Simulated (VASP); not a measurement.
# ZnO (P6_3mc) in VASP: a series of runs, part 2 of 2

VASP 6.6.1. Earlier steps stand in the parts before.

## 5. Band structure, r2SCAN

File INCAR:

```
  PREC = Accurate
  ENCUT = 450
  EDIFF = 1E-6
  ISMEAR = 0
  SIGMA = 0.02
  LREAL = F
  LASPH = T
  NELM = 120
  ALGO = Normal
  ISIF = 2
  LWAVE = F
  LCHARG = F
  METAGGA = R2SCAN
  LMIXTAU = T
  KPAR = 4
```

File KPOINTS:

```
regular mesh
0
Gamma
  12 12 8
```

File POSCAR:

```
ZnO                                     
1.0
    3.2862418568      0.0000000000      0.0000000000
   -1.6431209284      2.8459689237      0.0000000000
    0.0000000000      0.0000000000      5.3016915136
  Zn              O             
     2     2
Direct
     0.6666666699999979    0.3333333300000021    0.5005795292746171
     0.3333333300000021    0.6666666699999979    0.0005795292746171
     0.6666666699999979    0.3333333300000021    0.8797304707253844
     0.3333333300000021    0.6666666699999979    0.3797304707253844
```

File KPOINTS_OPT:

```
path GMKGALHA,LM,KH
15
line-mode
reciprocal
 0.0000000000  0.0000000000  0.0000000000  G
 0.5000000000  0.0000000000  0.0000000000  M

 0.5000000000  0.0000000000  0.0000000000  M
 0.3333333333  0.3333333333  0.0000000000  K

 0.3333333333  0.3333333333  0.0000000000  K
 0.0000000000  0.0000000000  0.0000000000  G

 0.0000000000  0.0000000000  0.0000000000  G
 0.0000000000  0.0000000000  0.5000000000  A

 0.0000000000  0.0000000000  0.5000000000  A
 0.5000000000  0.0000000000  0.5000000000  L

 0.5000000000  0.0000000000  0.5000000000  L
 0.3333333333  0.3333333333  0.5000000000  H

 0.3333333333  0.3333333333  0.5000000000  H
 0.0000000000  0.0000000000  0.5000000000  A

 0.5000000000  0.0000000000  0.5000000000  L
 0.5000000000  0.0000000000  0.0000000000  M

 0.3333333333  0.3333333333  0.0000000000  K
 0.3333333333  0.3333333333  0.5000000000  H
```

Potentials or basis: VASP PAW PBE potentials, release 64 (Zn, O).

Started as:

```console
$ cat potpaw_PBE.64/Zn/POTCAR potpaw_PBE.64/O/POTCAR > POTCAR
$ mpirun -np 4 vasp_std > vasp.out
```

OUTCAR:

```text
PREC = Accurate
   ENCUT = 450
   EDIFF = 1E-6
   ISMEAR = 0
   LREAL = F
   LASPH = T
   NELM = 120
   ISIF = 2
   METAGGA = R2SCAN

 ion  position               nearest neighbor table
   1  0.667  0.333  0.501-   4 2.00   4 2.00   4 2.00   3 2.01
   2  0.333  0.667  0.001-   3 2.00   3 2.00   3 2.00   4 2.01
   3  0.667  0.333  0.880-   2 2.00   2 2.00   2 2.00   1 2.01
   4  0.333  0.667  0.380-   1 2.00   1 2.00   1 2.00   2 2.01

  LATTYP: Found a hexagonal cell.
 ALAT       =     3.2862418568
 C/A-ratio  =     1.6132992472

  Lattice vectors:

 A1 = (   3.2862418568,   0.0000000000,   0.0000000000)
 A2 = (  -1.6431209284,   2.8459689237,   0.0000000000)
 A3 = (   0.0000000000,   0.0000000000,   5.3016915136)

Analysis of symmetry for initial positions (statically):
=====================================================================
 Subroutine PRICEL returns:
 Original cell was already a primitive cell.

 Routine SETGRP: Setting up the symmetry group for a
 hexagonal supercell.

 Subroutine GETGRP returns: Found 12 space group operations
[... 171 lines left out ...]
  energy without entropy =      -36.28875316  energy(sigma->0) =      -36.28875316

 E-fermi :   0.5861     XC(G=0): -11.4259

 val. band max:        0.4826704078   @ k =   0.0000   0.0000   0.0000
 cond. band min:       1.6406164224   @ k =   0.0000   0.0000   0.0000
 fundamental gap:      1.1579460146
 Fermi energy:         0.5860687985

 k-point     1 :       0.0000    0.0000    0.0000
  band No.  band energies     occupation
      1     -18.2696      2.00000
      2     -17.6450      2.00000
      3      -5.1418      2.00000
      4      -5.1418      2.00000
      5      -5.0992      2.00000
      6      -4.9477      2.00000
[... 589 lines left out ...]
     21       9.1608      0.00000
     22       9.8115      0.00000

 [... further k-points ...]

------------------------ aborting loop because EDIFF is reached ----------------------------------------

  FORCE on cell =-STRESS in cart. coord.  units (eV):
  Direction    XX          YY          ZZ          XY          YZ          ZX
  --------------------------------------------------------------------------------------
  -------------------------------------------------------------------------------------
  Total       -2.1066673     -2.1066672     -2.1066494      0.0000000      0.0000000      0.0000000
  in kB      -68.0710419    -68.0710415    -68.0704636      0.0000000      0.0000000      0.0000000
  external PRESSURE =     -68.0708490 kB  Pullay stress =       0.0000000 kB

 VOLUME and BASIS-vectors are now :
 -----------------------------------------------------------------------------
  energy-cutoff  :      450.00
  volume of cell :       49.58
      direct lattice vectors                 reciprocal lattice vectors
     3.286241857  0.000000000  0.000000000     0.304298966  0.175687091  0.000000000
    -1.643120928  2.845968924  0.000000000     0.000000000  0.351374181  0.000000000
     0.000000000  0.000000000  5.301691514     0.000000000  0.000000000  0.188619047

 POSITION                                       TOTAL-FORCE (eV/Angst)
 -----------------------------------------------------------------------------------
      1.64312      0.94866      2.65392        -0.000000      0.000000     -0.018465
     -0.00000      1.89731      0.00307        -0.000000     -0.000000     -0.018465
      1.64312      0.94866      4.66406        -0.000000      0.000000      0.018465
     -0.00000      1.89731      2.01321         0.000000     -0.000000      0.018465
 -----------------------------------------------------------------------------------
    total drift:                               -0.000017      0.000008     -0.083701

  FREE ENERGIE OF THE ION-ELECTRON SYSTEM (eV)
  ---------------------------------------------------
  free  energy   TOTEN  =       -36.2887531586 eV

  energy  without entropy=      -36.2887531586  energy(sigma->0) =      -36.28875316
```

stdout:

```text
POSCAR found type information on POSCAR ZnO
 POSCAR found :  2 types and       4 ions
 scaLAPACK will be used
 -----------------------------------------------------------------------------
|                                                                             |
|                                                                             |
|     You enforced a specific xc type in the INCAR file but a different       |
|     I HOPE YOU KNOW WHAT YOU ARE DOING!                                     |
|                                                                             |
 -----------------------------------------------------------------------------

 LDA part: xc-table for (None), standard interpolation
 POSCAR, INCAR and KPOINTS ok, starting setup
 FFT: planning ... GRIDC
 FFT: planning ... GRID_SOFT
 FFT: planning ... GRID
 WAVECAR not read
 entering main loop
 Start KPOINTS_OPT (optional k-point list driver)
k-point batch [1-95\135]
k-point batch [96-135\135]
```

It took 1.8 min on 4 MPI ranks of Intel Xeon 6975P-C (Granite Rapids), shared host; peak memory 0.25 GiB.

Results:

```
Free energy             : -36.2888 eV
Largest force           : 0.018 eV/Å
Band gap on the k mesh  : 1.16 eV, direct
Band gap along the path : 1.16 eV, direct
```

Forces in eV/Å, atoms in the order of the input:
```
Zn   0.000  0.000 -0.018
Zn   0.000  0.000 -0.018
O    0.000  0.000  0.018
O    0.000  0.000  0.018
```

Levels at the corners of the path, in eV from the valence-band top:
```tsv
point	band 16	band 17	band 18	band 19	band 20	band 21
Γ	-0.08	0.00	0.00	1.16	5.69	8.65
M	-2.17	-1.24	-0.80	6.22	7.29	8.00
M	-2.17	-1.24	-0.80	6.22	7.29	8.00
K	-1.85	-1.85	-1.65	8.09	8.16	8.16
K	-1.85	-1.85	-1.65	8.09	8.16	8.16
Γ	-0.08	0.00	0.00	1.16	5.69	8.65
Γ	-0.08	0.00	0.00	1.16	5.69	8.65
A	-0.37	-0.37	-0.37	3.81	3.81	10.61
A	-0.37	-0.37	-0.37	3.81	3.81	10.61
L	-1.45	-1.33	-1.33	6.16	6.16	8.89
L	-1.45	-1.33	-1.33	6.16	6.16	8.89
H	-2.59	-1.20	-1.20	8.42	8.42	8.45
H	-2.59	-1.20	-1.20	8.42	8.42	8.45
A	-0.37	-0.37	-0.37	3.81	3.81	10.61
L	-1.45	-1.33	-1.33	6.16	6.16	8.89
M	-2.17	-1.24	-0.80	6.22	7.29	8.00
K	-1.85	-1.85	-1.65	8.09	8.16	8.16
H	-2.59	-1.20	-1.20	8.42	8.42	8.45
```

Caveat: the cutoff is under 1.25 times the usual one of these potentials, so pressure, stress and relaxed cells hold a basis-set (Pulay) error; the PAW data sets were made with another functional, which shifts forces and pressure a little.

## 6. Band structure, PBE

File INCAR:

```
  PREC = Accurate
  ENCUT = 300
  EDIFF = 1E-6
  ISMEAR = 0
  SIGMA = 0.02
  LREAL = F
  LASPH = T
  NELM = 120
  ALGO = Normal
  ISIF = 2
  LWAVE = F
  LCHARG = F
  GGA = PE
  KPAR = 4
```

KPOINTS is that of step 5.

POSCAR is that of step 5.

KPOINTS_OPT is that of step 5.

Potentials or basis: VASP PAW PBE potentials, release 64 (Zn, O).

Started as:

```console
$ cat potpaw_PBE.64/Zn/POTCAR potpaw_PBE.64/O/POTCAR > POTCAR
$ mpirun -np 4 vasp_std > vasp.out
```

Run time: 14 s. Hardware: 4 MPI ranks of Intel Xeon 6975P-C (Granite Rapids), shared host; peak memory 0.17 GiB.

The run converged, but a check on its numbers failed (symmetry, net force, bounds or a known fault of this set-up), so they aren't taken as properties of the crystal.

Caveat: the cutoff lies under the usual one of these potentials, so the numbers hold a large basis-set error; the pressure on the cell as given is tens of GPa.

## 7. Band structure, PBE

INCAR: that of step 6 with these lines changed.

```diff
@@ -1,3 +1,3 @@
   PREC = Accurate
-  ENCUT = 300
+  ENCUT = 600
   EDIFF = 1E-6
```

KPOINTS is that of step 6.

POSCAR is that of step 6.

KPOINTS_OPT is that of step 6.

Started as:

```console
$ cat potpaw_PBE.64/Zn/POTCAR potpaw_PBE.64/O/POTCAR > POTCAR
$ mpirun -np 4 vasp_std > vasp.out
```

Run time: 37 s. Hardware: 4 MPI ranks of Intel Xeon 6975P-C (Granite Rapids), shared host; peak memory 0.31 GiB.

It converged, with:

```
Free energy             : -17.8659 eV
Pressure                : 0.0 GPa
Band gap on the k mesh  : 0.72 eV, direct
Band gap along the path : 0.72 eV, direct
```

Levels at the corners of the path, in eV from the valence-band top:
```
point  band 15  band 16  band 17  band 18  band 19  band 20  band 21  band 22
    Γ    -0.75    -0.08     0.00     0.00     0.72     5.07     8.06    12.70
    M    -2.70    -2.13    -1.22    -0.79     5.60     6.81     7.52     8.23
    M    -2.70    -2.13    -1.22    -0.79     5.60     6.81     7.52     8.23
    K    -3.45    -1.83    -1.83    -1.64     7.45     7.45     7.66     8.06
    K    -3.45    -1.83    -1.83    -1.64     7.45     7.45     7.66     8.06
    Γ    -0.75    -0.08     0.00     0.00     0.72     5.07     8.06    12.70
    Γ    -0.75    -0.08     0.00     0.00     0.72     5.07     8.06    12.70
    A    -0.37    -0.37    -0.37    -0.37     3.35     3.35     9.90     9.90
    A    -0.37    -0.37    -0.37    -0.37     3.35     3.35     9.90     9.90
    L    -1.42    -1.42    -1.30    -1.30     5.63     5.63     8.19     8.19
    L    -1.42    -1.42    -1.30    -1.30     5.63     5.63     8.19     8.19
    H    -2.56    -2.56    -1.17    -1.17     7.75     7.75     7.94     7.94
    H    -2.56    -2.56    -1.17    -1.17     7.75     7.75     7.94     7.94
    A    -0.37    -0.37    -0.37    -0.37     3.35     3.35     9.90     9.90
    L    -1.42    -1.42    -1.30    -1.30     5.63     5.63     8.19     8.19
    M    -2.70    -2.13    -1.22    -0.79     5.60     6.81     7.52     8.23
    K    -3.45    -1.83    -1.83    -1.64     7.45     7.45     7.66     8.06
    H    -2.56    -2.56    -1.17    -1.17     7.75     7.75     7.94     7.94
```

## 8. The runs side by side

| task | level | potentials or basis | k mesh | cutoff (eV) | gap on the mesh (eV) |
| --- | --- | --- | --- | --- | --- |
| dielectric tensor | PBE | VASP PAW PBE potentials, release 64 (Zn, O) | 12 × 12 × 7 | 450 | 0.72 |
| band structure | LDA | VASP PAW LDA potentials, release 64 (Zn, O) | 12 × 12 × 8 | 450 | 0.67 |
| band structure | PBE | VASP PAW PBE potentials, release 64 (Zn, O) | 12 × 12 × 8 | 450 | 0.72 |
| band structure | r2SCAN | VASP PAW PBE potentials, release 64 (Zn, O) | 12 × 12 × 8 | 450 | 1.16 |
| band structure | PBE | VASP PAW PBE potentials, release 64 (Zn, O) | 12 × 12 × 8 | 600 | 0.72 |

Alike in all rows: no spin polarisation; cell as given; smearing gaussian 0.02 eV.

Caveats: the cutoff is under 1.25 times the usual one of these potentials, so pressure, stress and relaxed cells hold a basis-set (Pulay) error (some runs); the PAW data sets were made with another functional, which shifts forces and pressure a little (some runs).

Total energies depend on the potentials used, so only differences within one code and one set of settings carry meaning.

## 9. How close it comes

Step 2. A measured gap of ZnO is 3.37 eV (quoted in “Electronic structure of alkaline earth and post-transition metal oxides”, 2009, arxiv:0908.1581); the calculated 0.72 eV misses it by -2.65 eV. So large a miss can be the level of theory's own, or it may mean another phase, state or a wrong row. The value is that of PBE, without temperature or zero-point motion. Semilocal functionals fall short of measured gaps as a rule. The cell is a database's relaxed one, not the measured one, which moves gaps too.

Step 3. Measured gap of ZnO: 3.37 eV (quoted in “Electronic structure of alkaline earth and post-transition metal oxides”, 2009, arxiv:0908.1581). This calculation gives 0.67 eV (-2.70 eV). So large a miss can be the level of theory's own, or it may mean another phase, state or a wrong row. The value is that of LDA, without temperature or zero-point motion. Semilocal functionals fall short of measured gaps as a rule. The cell is a database's relaxed one, not the measured one, which moves gaps too.

Step 4. Measured gap of ZnO: 3.37 eV (quoted in “Electronic structure of alkaline earth and post-transition metal oxides”, 2009, arxiv:0908.1581). This calculation gives 0.72 eV (-2.65 eV). So large a miss can be the level of theory's own, or it may mean another phase, state or a wrong row. The value is that of PBE, without temperature or zero-point motion. Semilocal functionals fall short of measured gaps as a rule. The cell is a database's relaxed one, not the measured one, which moves gaps too.

Step 5. Measured gap of ZnO: 3.37 eV (quoted in “Electronic structure of alkaline earth and post-transition metal oxides”, 2009, arxiv:0908.1581). This calculation gives 1.16 eV (-2.21 eV). So large a miss can be the level of theory's own, or it may mean another phase, state or a wrong row. The value is that of r2SCAN, without temperature or zero-point motion. The cell is a database's relaxed one, not the measured one, which moves gaps too.

Step 7. Against the measured gap of ZnO, 3.37 eV (quoted in “Electronic structure of alkaline earth and post-transition metal oxides”, 2009, arxiv:0908.1581), the calculated 0.72 eV is off by -2.65 eV. So large a miss can be the level of theory's own, or it may mean another phase, state or a wrong row. The value is that of PBE, without temperature or zero-point motion. Semilocal functionals fall short of measured gaps as a rule. The cell is a database's relaxed one, not the measured one, which moves gaps too.
